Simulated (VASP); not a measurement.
# ScGe (Cmcm) in VASP: notebook

ScGe is run at these levels: PBEsol; tasks: single point.

Program: VASP 6.6.1. These are calculated values, not measurements. Logs are shortened: lines on timing, memory, paths and dates and some standing lists are left out, and cuts for length are marked.

### Step 1. The cell of the first run

The structure is orthorhombic, space group Cmcm (No. 63). The conventional cell has a = 3.842 Å, b = 9.680 Å, c = 3.617 Å, α = 90.00°, β = 90.00°, γ = 90.00°. Within 3.9 Å of Sc (site symmetry m2m) lie 7 Ge at 2.65 to 2.92 Å and 10 Sc at 3.21 to 3.84 Å. Ge (site symmetry m2m) has 2 Ge at 2.50 Å and 7 Sc at 2.65 to 2.92 Å within 3.3 Å.

### Step 2. Single point, PBEsol

Contents of INCAR:

```
PREC = Accurate
ENCUT = 520
EDIFF = 1E-6
ISMEAR = -1
SIGMA = 0.15
LREAL = F
LASPH = T
NELM = 80
ALGO = Normal
ISIF = 2
LWAVE = F
LCHARG = F
GGA = PS
NBANDS = 33
```

Contents of KPOINTS:

```
Automatic mesh
0
Gamma
  6 6 6
```

Contents of POSCAR:

```
ScGe
1.0
    1.9212108287     -4.8401361393      0.0000000000
    1.9212108287      4.8401361393      0.0000000000
    0.0000000000      0.0000000000      3.6174779110
Sc Ge
2 2
Direct
    0.8630090000      0.1369910000      0.7500000000
    0.1369910000      0.8630090000      0.2500000000
    0.5895070000      0.4104930000      0.7500000000
    0.4104930000      0.5895070000      0.2500000000
```

Potentials or basis: VASP PAW PBE potentials, release 64 (Sc_sv, Ge_d).

Command:

```bash
$ cat potpaw_PBE.64/Sc_sv/POTCAR potpaw_PBE.64/Ge_d/POTCAR > POTCAR
$ mpirun -np 1 vasp_std > vasp.out
```

OUTCAR:

```text
PREC = Accurate
   ENCUT = 520
   EDIFF = 1E-6
   ISMEAR = -1
   LREAL = F
   LASPH = T
   NELM = 80
   ISIF = 2
   GGA = PS

 ion  position               nearest neighbor table
   1  0.863  0.137  0.750-   3 2.65   4 2.68   4 2.68   4 2.68   4 2.68   3 2.92   3 2.92   2 3.21
                             2 3.21   2 3.43   2 3.43   2 3.43   2 3.43
   2  0.137  0.863  0.250-   4 2.65   3 2.68   3 2.68   3 2.68   3 2.68   4 2.92   4 2.92   1 3.21
                             1 3.21   1 3.43   1 3.43   1 3.43   1 3.43
   3  0.590  0.410  0.750-   4 2.50   4 2.50   1 2.65   2 2.68   2 2.68   2 2.68   2 2.68   1 2.92
                             1 2.92
   4  0.410  0.590  0.250-   3 2.50   3 2.50   2 2.65   1 2.68   1 2.68   1 2.68   1 2.68   2 2.92
                             2 2.92

  LATTYP: Found a base centered orthorhombic cell.
 ALAT       =     3.8424216574
 B/A-ratio  =     2.5193154582
 C/A-ratio  =     0.9414578184

  Lattice vectors:

 A1 = (   1.9212108287,  -4.8401361393,   0.0000000000)
 A2 = (   1.9212108287,   4.8401361393,   0.0000000000)
 A3 = (   0.0000000000,   0.0000000000,   3.6174779110)

Analysis of symmetry for initial positions (statically):
=====================================================================
 Subroutine PRICEL returns:
 Original cell was already a primitive cell.

 Routine SETGRP: Setting up the symmetry group for a
 base centered orthorhombic supercell.

 Subroutine GETGRP returns: Found  8 space group operations
 (whereof  4 operations were pure point group operations)
 out of a pool of  8 trial point group operations.

The static configuration has the point symmetry C_2h.
 The point group associated with its full space group is D_2h.

Analysis of symmetry for dynamics (positions and initial velocities):
=====================================================================
 Subroutine PRICEL returns:
 Original cell was already a primitive cell.

 Routine SETGRP: Setting up the symmetry group for a
 base centered orthorhombic supercell.

 Subroutine GETGRP returns: Found  8 space group operations
 (whereof  4 operations were pure point group operations)
 out of a pool of  8 trial point group operations.

The dynamic configuration has the point symmetry C_2h.
 The point group associated with its full space group is D_2h.

 Subroutine INISYM returns: Found  8 space group operations
 (whereof  4 operations are pure point group operations),
 and found     1 'primitive' translations

----------------------------------------------------------------------------------------

                                     Primitive cell

  volume of cell :      67.2773

  direct lattice vectors                    reciprocal lattice vectors
     1.921210829 -4.840136139  0.000000000     0.260252541 -0.103302879  0.000000000
     1.921210829  4.840136139  0.000000000     0.260252541  0.103302879  0.000000000
     0.000000000  0.000000000  3.617477911     0.000000000  0.000000000  0.276435689

  length of vectors
     5.207491613  5.207491613  3.617477911     0.280005125  0.280005125  0.276435689

  position of ions in fractional coordinates (direct lattice)
     0.863009000  0.136991000  0.750000000
     0.136991000  0.863009000  0.250000000
     0.589507000  0.410493000  0.750000000
     0.410493000  0.589507000  0.250000000

  ion indices of the primitive-cell ions
   primitive index   ion index
                 1           1
                 2           2
                 3           3
                 4           4

----------------------------------------------------------------------------------------

 KPOINTS: Automatic mesh

Automatic generation of k-mesh.
 Grid dimensions read from file:
 generate k-points for:    6    6    6

 Generating k-lattice:

  Cartesian coordinates                     Fractional coordinates (reciprocal lattice)
     0.043375424 -0.017217147  0.000000000     0.166666667  0.000000000  0.000000000
     0.043375424  0.017217147  0.000000000     0.000000000  0.166666667  0.000000000
     0.000000000  0.000000000  0.046072615     0.000000000  0.000000000  0.166666667

  Length of vectors
     0.046667521  0.046667521  0.046072615

  Shift w.r.t. Gamma in fractional coordinates (k-lattice)
     0.000000000  0.000000000  0.000000000

 Subroutine IBZKPT returns following result:
 ===========================================

 Found     52 irreducible k-points:

 Following reciprocal coordinates:
            Coordinates               Weight
  0.000000  0.000000  0.000000      1.000000
  0.166667  0.000000  0.000000      4.000000
  0.333333  0.000000  0.000000      4.000000
  0.500000  0.000000  0.000000      2.000000
  0.166667  0.166667  0.000000      2.000000
  0.333333  0.166667  0.000000      4.000000
[... 16 lines left out ...]
  0.333333  0.333333  0.166667      4.000000
  0.500000  0.333333  0.166667      8.000000
 [... further k-points ...]
[... 32 lines left out ...]
   EFERMI =   0.00;   METHOD = LEGACY
   ISMEAR =    -1;   SIGMA  =   0.15  broadening in eV -4-tet -1-fermi 0-gaus
   EFERMI_NEDOS =   21; number of points for ismear=-14 and -15
   IALGO  =     38    algorithm
   IMIX   =      4    mixing-type and parameters
     AMIX     =   0.40;   BMIX     =  1.00
     AMIX_MAG =   1.60;   BMIX_MAG =  1.00
  volume/ion in A,a.u.               =      16.82       113.50
  Fermi-wavevector in a.u.,A,eV,Ry     =   1.482889  2.802254 29.918668  2.198960
  Thomas-Fermi vector in A             =   2.596619
   LORBIT       =      0    0 simple, 1 ext, 2 COOP (PROOUT), +10 PAW based schemes
   GGA     = PS    functional components
   LHFCALC =     F    Hartree Fock is set to
   AEXX    =    0.0000 exact exchange contribution
   IVDW    =     0    specifies the selected vdW correction
   LEPSILON=     F    determine dielectric tensor
   LRPA    =     F    only Hartree local field effects (RPA)
 non-spin polarized calculation
  energy-cutoff  :      520.00
  volume of cell :       67.28
 maximum number of plane-waves:      1824
   NGX = 19   NGY = 19   NGZ = 13

 number of electron      50.0000009 magnetization

 Free energy of the ion-electron system (eV)
  ---------------------------------------------------
  ext. energy  EPLUGINS =         0.00000000
  ---------------------------------------------------
  free energy    TOTEN  =       -26.51238954 eV

  energy without entropy =      -26.36640285  energy(sigma->0) =      -26.43939619

 E-fermi :   6.8119     XC(G=0): -11.7850

 val. band max:        6.8091437613   @ k =   0.5000   0.0000   0.3333
 cond. band min:       6.8349320392   @ k =  -0.3333   0.3333   0.0000
 fundamental gap:      0.0257882779
 Fermi energy:         6.8119400987

 k-point     1 :       0.0000    0.0000    0.0000
  band No.  band energies     occupation
      1     -41.8900      2.00000
      2     -41.8371      2.00000
      3     -20.8313      2.00000
      4     -20.7017      2.00000
      5     -20.6621      2.00000
      6     -20.6589      2.00000
[... 25 lines left out ...]
     32      10.7455      0.00000
     33      11.1761      0.00000

 k-point     2 :       0.1667    0.0000    0.0000
  band No.  band energies     occupation
      1     -41.8865      2.00000
      2     -41.8388      2.00000
      3     -20.8242      2.00000
      4     -20.7243      2.00000
      5     -20.6752      2.00000
      6     -20.6592      2.00000
[... 25 lines left out ...]
     32      10.6952      0.00000
     33      11.1840      0.00000

 k-point     3 :       0.3333    0.0000    0.0000
  band No.  band energies     occupation
      1     -41.8787      2.00000
      2     -41.8431      2.00000
      3     -20.8163      2.00000
      4     -20.7722      2.00000
      5     -20.6924      2.00000
      6     -20.6509      2.00000
[... 25 lines left out ...]
     32      10.6688      0.00000
     33      11.4111      0.00000

 k-point     4 :       0.5000    0.0000    0.0000
  band No.  band energies     occupation
      1     -41.8738      2.00000
      2     -41.8463      2.00000
      3     -20.8163      2.00000
      4     -20.7982      2.00000
      5     -20.6907      2.00000
      6     -20.6444      2.00000
[... 673 lines left out ...]
     32      10.8267      0.00000
     33      11.2641      0.00000

 k-point    23 :       0.3333    0.3333    0.1667
  band No.  band energies     occupation
      1     -41.8659      2.00000
      2     -41.8527      2.00000
      3     -20.8104      2.00000
      4     -20.7418      2.00000
      5     -20.7210      2.00000
      6     -20.6456      2.00000
[... 25 lines left out ...]
     32      10.4286      0.00000
     33      11.4617      0.00000

 k-point    24 :       0.5000    0.3333    0.1667
  band No.  band energies     occupation
      1     -41.8671      2.00000
      2     -41.8548      2.00000
      3     -20.7818      2.00000
      4     -20.7366      2.00000
      5     -20.6996      2.00000
      6     -20.6402      2.00000
[... 25 lines left out ...]
     32      10.2534      0.00000
     33      11.0406      0.00000

 [... further k-points ...]
[... 5 lines left out ...]
  --------------------------------------------------------------------------------------
  -------------------------------------------------------------------------------------
  Total        5.0401232      5.1166498      5.4776017      0.0000000      0.0000000      0.0000000
  in kB      120.0281885    121.8506320    130.4465340      0.0000000      0.0000000      0.0000000
  external PRESSURE =     124.1084515 kB  Pullay stress =       0.0000000 kB

 VOLUME and BASIS-vectors are now :
 -----------------------------------------------------------------------------
  energy-cutoff  :      520.00
  volume of cell :       67.28
      direct lattice vectors                 reciprocal lattice vectors
     1.921210829 -4.840136139  0.000000000     0.260252541 -0.103302879  0.000000000
     1.921210829  4.840136139  0.000000000     0.260252541  0.103302879  0.000000000
     0.000000000  0.000000000  3.617477911     0.000000000  0.000000000  0.276435689

 POSITION                                       TOTAL-FORCE (eV/Angst)
 -----------------------------------------------------------------------------------
      1.92121     -3.51403      2.71311         0.000000      0.051270      0.000000
      1.92121      3.51403      0.90437         0.000000     -0.051270      0.000000
      1.92121     -0.86645      2.71311         0.000000     -0.013705      0.000000
      1.92121      0.86645      0.90437         0.000000      0.013705      0.000000
 -----------------------------------------------------------------------------------
    total drift:                                0.000000     -0.000000     -0.000000

  FREE ENERGIE OF THE ION-ELECTRON SYSTEM (eV)
  ---------------------------------------------------
  free  energy   TOTEN  =       -26.5123895358 eV

  energy  without entropy=      -26.3664028540  energy(sigma->0) =      -26.43939619
```

It took 89 s on 1 thread of AMD EPYC 9R45 (Zen 5), shared host; peak memory 0.23 GiB.

Results:

```
Free energy            : -26.5124 eV
Pressure               : 12.4 GPa
Largest force          : 0.051 eV/Å
Band gap on the k mesh : zero (bands 25 and 26 overlap by 2.06 eV)
```

Forces in eV/Å, atoms in the order of the input:
```
Sc   0.000  0.051  0.000
Sc   0.000 -0.051  0.000
Ge   0.000 -0.014  0.000
Ge   0.000  0.014  0.000
```

Stress tensor (GPa, compression positive):
```
12.00  0.00  0.00
 0.00 12.19  0.00
 0.00  0.00 13.04
```

Levels at points of the mesh, in eV from the Fermi level:
```csv
k point,band 21,band 22,band 23,band 24,band 25,band 26,band 27,band 28,band 29,band 30
"(0.00, 0.00, 0.00)",-3.43,-1.86,-1.12,-0.99,0.25,0.69,1.29,2.17,2.37,2.62
"(0.50, 0.00, 0.00)",-4.79,-3.49,-2.17,-1.94,0.13,1.12,1.92,2.11,2.35,2.91
"(0.50, 0.50, 0.00)",-2.02,-1.55,-1.39,-0.85,-0.51,1.30,1.69,1.88,1.98,2.88
"(0.00, 0.00, 0.50)",-3.29,-3.29,-1.85,-1.85,-1.30,-1.30,3.13,3.13,3.34,3.34
"(0.50, 0.00, 0.50)",-3.51,-3.51,-2.57,-2.57,-0.71,-0.71,2.84,2.84,3.39,3.39
"(0.50, 0.50, 0.50)",-4.84,-4.84,-1.40,-1.40,-0.11,-0.11,1.83,1.83,2.73,2.73
```

Caveat: the cell stands under pressure; the PAW data sets were made with another functional, which shifts forces and pressure a little.

### Step 3. Single point, PBEsol

This run uses another cell than the first one, of 17.58 Å³/atom.

Contents of INCAR:

```
SYSTEM = ScGe
  PREC = Accurate
  ENCUT = 520
  EDIFF = 1E-7
  ISMEAR = -1
  SIGMA = 0.15
  LREAL = .FALSE.
  LASPH = .TRUE.
  NELM = 80
  ALGO = Normal
  ISIF = 2
  LWAVE = .FALSE.
  LCHARG = .TRUE.
  GGA = PS
  LELF = .TRUE.
  LVHAR = .TRUE.
  NBANDS = 33
```

Contents of KPOINTS:

```
regular mesh
0
G
  6 6 6
  0 0 0
```

Contents of POSCAR:

```
ScGe
1.0
    1.9498898453     -4.9123876293      0.0000000000
    1.9498898453      4.9123876293      0.0000000000
    0.0000000000      0.0000000000      3.6714780799
Sc Ge
2 2
Direct
    0.8630090000      0.1369910000      0.7500000000
    0.1369910000      0.8630090000      0.2500000000
    0.5895070000      0.4104930000      0.7500000000
    0.4104930000      0.5895070000      0.2500000000
```

Potentials or basis: VASP PAW PBE potentials, release 64 (Sc_sv, Ge_d).

Command:

```bash
$ cat potpaw_PBE.64/Sc_sv/POTCAR potpaw_PBE.64/Ge_d/POTCAR > POTCAR
$ mpirun -np 1 vasp_std > vasp.out
```

It took 93 s on 1 thread of AMD EPYC 9R45 (Zen 5), shared host; peak memory 0.23 GiB.

The run converged. Its results:

| Item | Value |
| --- | --- |
| Free energy | -26.6910 eV |
| Pressure | 6.4 GPa |
| Largest force | 0.010 eV/Å |
| Band gap on the k mesh | zero (bands 25 and 26 overlap by 2.02 eV) |

Forces in eV/Å, atoms in the order of the input:
```
Sc   0.000  0.003  0.000
Sc   0.000 -0.003  0.000
Ge   0.000  0.010  0.000
Ge   0.000 -0.010  0.000
```

Stress tensor (GPa, compression positive):
```
6.07 0.00 0.00
0.00 6.15 0.00
0.00 0.00 6.87
```

Levels at points of the mesh, in eV from the Fermi level:
| k point | band 23 | band 24 | band 25 | band 26 | band 27 | band 28 |
| --- | --- | --- | --- | --- | --- | --- |
| (0.00, 0.00, 0.00) | -1.14 | -0.92 | 0.24 | 0.63 | 1.24 | 2.06 |
| (0.50, 0.00, 0.00) | -2.11 | -1.89 | 0.12 | 1.07 | 1.83 | 2.01 |
| (0.50, 0.50, 0.00) | -1.39 | -0.80 | -0.51 | 1.23 | 1.61 | 1.77 |
| (0.00, 0.00, 0.50) | -1.79 | -1.79 | -1.28 | -1.28 | 2.97 | 2.97 |
| (0.50, 0.00, 0.50) | -2.56 | -2.56 | -0.69 | -0.69 | 2.68 | 2.68 |
| (0.50, 0.50, 0.50) | -1.37 | -1.37 | -0.11 | -0.11 | 1.75 | 1.75 |

Caveat: the cell stands under pressure; the PAW data sets were made with another functional, which shifts forces and pressure a little.

### Step 4. Single point, PBEsol

This run uses another cell than the first one, of 18.35 Å³/atom.

Contents of INCAR:

```
SYSTEM = ScGe
PREC     = Accurate       ! precision mode
ENCUT    = 520            ! plane-wave cutoff, eV
EDIFF    = 1E-7           ! SCF threshold, eV
ISMEAR   = -1             ! smearing method
SIGMA    = 0.15           ! smearing width, eV
LREAL    = .False.        ! projectors in reciprocal space
LASPH    = .True.         ! aspherical terms in the spheres
NELM     = 80             ! most SCF steps
ALGO     = Normal         ! electronic algorithm
ISIF     = 2              ! what is computed and relaxed
LWAVE    = .False.        ! write WAVECAR
LCHARG   = .False.        ! write CHGCAR
GGA      = PS             ! functional
NBANDS   = 33             ! bands
```

Contents of KPOINTS:

```
Automatic mesh
0
Gamma
  6 6 6
  0 0 0
```

Contents of POSCAR:

```
ScGe
1.0
    1.9777491785     -4.9825740780      0.0000000000
    1.9777491785      4.9825740780      0.0000000000
    0.0000000000      0.0000000000      3.7239348539
Sc Ge
2 2
Direct
    0.8630090000      0.1369910000      0.7500000000
    0.1369910000      0.8630090000      0.2500000000
    0.5895070000      0.4104930000      0.7500000000
    0.4104930000      0.5895070000      0.2500000000
```

Command:

```bash
$ cat potpaw_PBE.64/Sc_sv/POTCAR potpaw_PBE.64/Ge_d/POTCAR > POTCAR
$ mpirun -np 1 vasp_std > vasp.out
```

Run time: 89 s. Hardware: 1 thread of AMD EPYC 9R45 (Zen 5), shared host; peak memory 0.23 GiB.

It converged, with:

```yaml
Free_energy: -26.7660 eV
Pressure: 1.5 GPa
Largest_force: 0.038 eV/Å
Band_gap_on_the_k_mesh: zero (bands 25 and 26 overlap by 1.98 eV)
```

Forces on the atoms (eV/Å):
```
Sc   0.000 -0.038  0.000
Sc   0.000  0.038  0.000
Ge   0.000  0.023  0.000
Ge   0.000 -0.023  0.000
```

Stress tensor (GPa, compression positive):
```
1.29 0.00 0.00
0.00 1.32 0.00
0.00 0.00 1.91
```

Levels at points of the mesh, in eV from the Fermi level:
```csv
k point,band 23,band 24,band 25,band 26,band 27,band 28
"(0.00, 0.00, 0.00)",-1.15,-0.86,0.23,0.58,1.18,1.96
"(0.50, 0.00, 0.00)",-2.05,-1.84,0.10,1.02,1.74,1.90
"(0.50, 0.50, 0.00)",-1.38,-0.75,-0.52,1.17,1.53,1.68
"(0.00, 0.00, 0.50)",-1.73,-1.73,-1.26,-1.26,2.82,2.82
"(0.50, 0.00, 0.50)",-2.54,-2.54,-0.67,-0.67,2.54,2.54
"(0.50, 0.50, 0.50)",-1.34,-1.34,-0.10,-0.10,1.68,1.68
```

Caveat: the PAW data sets were made with another functional, which shifts forces and pressure a little.

### Step 5. Single point, PBEsol

This run uses another cell than the first one, of 19.11 Å³/atom.

Contents of INCAR:

```
  PREC = Accurate
  ENCUT = 520
  EDIFF = 1E-7
  ISMEAR = -1
  SIGMA = 0.15
  LREAL = F
  LASPH = T
  NELM = 100
  ALGO = Normal
  ISIF = 2
  LWAVE = F
  LCHARG = T
  GGA = PS
  LELF = T
  LVHAR = T
  NBANDS = 33
```

Contents of KPOINTS:

```
Automatic mesh
0
Gamma
  6 6 6
```

Contents of POSCAR:

```
ScGe
1.0
    2.0048450000     -5.0508370000      0.0000000000
    2.0048450000      5.0508370000      0.0000000000
    0.0000000000      0.0000000000      3.7749540000
Sc Ge
2 2
Direct
    0.8630090000      0.1369910000      0.7500000000
    0.1369910000      0.8630090000      0.2500000000
    0.5895070000      0.4104930000      0.7500000000
    0.4104930000      0.5895070000      0.2500000000
```

Command:

```bash
$ cat potpaw_PBE.64/Sc_sv/POTCAR potpaw_PBE.64/Ge_d/POTCAR > POTCAR
$ mpirun -np 1 vasp_std > vasp.out
```

Run time: 98 s. Hardware: 1 thread of AMD EPYC 9R45 (Zen 5), shared host; peak memory 0.24 GiB.

Results (log left out):

| Item | Value |
| --- | --- |
| Free energy | -26.7576 eV |
| Pressure | -2.4 GPa |
| Largest force | 0.073 eV/Å |
| Band gap on the k mesh | zero (bands 25 and 26 overlap by 1.93 eV) |

Forces in eV/Å, atoms in the order of the input:
```
Sc   0.000 -0.073  0.000
Sc   0.000  0.073  0.000
Ge   0.000  0.032  0.000
Ge   0.000 -0.032  0.000
```

Stress tensor (GPa, compression positive):
```
-2.59  0.00  0.00
 0.00 -2.56  0.00
 0.00  0.00 -2.07
```

Levels at points of the mesh, in eV from the Fermi level:
```tsv
k point	band 23	band 24	band 25	band 26	band 27	band 28
(0.00, 0.00, 0.00)	-1.16	-0.80	0.22	0.53	1.13	1.87
(0.50, 0.00, 0.00)	-1.99	-1.79	0.09	0.98	1.66	1.78
(0.50, 0.50, 0.00)	-1.36	-0.70	-0.54	1.11	1.46	1.59
(0.00, 0.00, 0.50)	-1.67	-1.67	-1.24	-1.24	2.68	2.68
(0.50, 0.00, 0.50)	-2.51	-2.51	-0.64	-0.64	2.41	2.41
(0.50, 0.50, 0.50)	-1.31	-1.31	-0.10	-0.10	1.62	1.62
```

Caveat: the PAW data sets were made with another functional, which shifts forces and pressure a little.

### Step 6. Overview

| cell | gap on the mesh (eV) | pressure (GPa) | largest force (eV/Å) |
| --- | --- | --- | --- |
| a = 5.207, b = 5.207, c = 3.617 Å, angles 90.0, 90.0, 136.7°, 4 atoms | none | 12.4 | 0.05 |
| a = 5.285, b = 5.285, c = 3.671 Å, angles 90.0, 90.0, 136.7°, 4 atoms | none | 6.4 | 0.01 |
| a = 5.361, b = 5.361, c = 3.724 Å, angles 90.0, 90.0, 136.7°, 4 atoms | none | 1.5 | 0.04 |
| a = 5.434, b = 5.434, c = 3.775 Å, angles 90.0, 90.0, 136.7°, 4 atoms | none | -2.4 | 0.07 |

Alike in all rows: task single point; level PBEsol; potentials or basis VASP PAW PBE potentials, release 64 (Sc_sv, Ge_d); no spin polarisation; k mesh 6 × 6 × 6; cutoff (eV) 520; smearing fermi-dirac 0.15 eV.

Caveats: the PAW data sets were made with another functional, which shifts forces and pressure a little; the cell stands under pressure (at least some runs).

Absolute energies hang on the potentials; compare differences alone.

The gap in the log of VASP goes by the Fermi energy; the results here count the filled bands.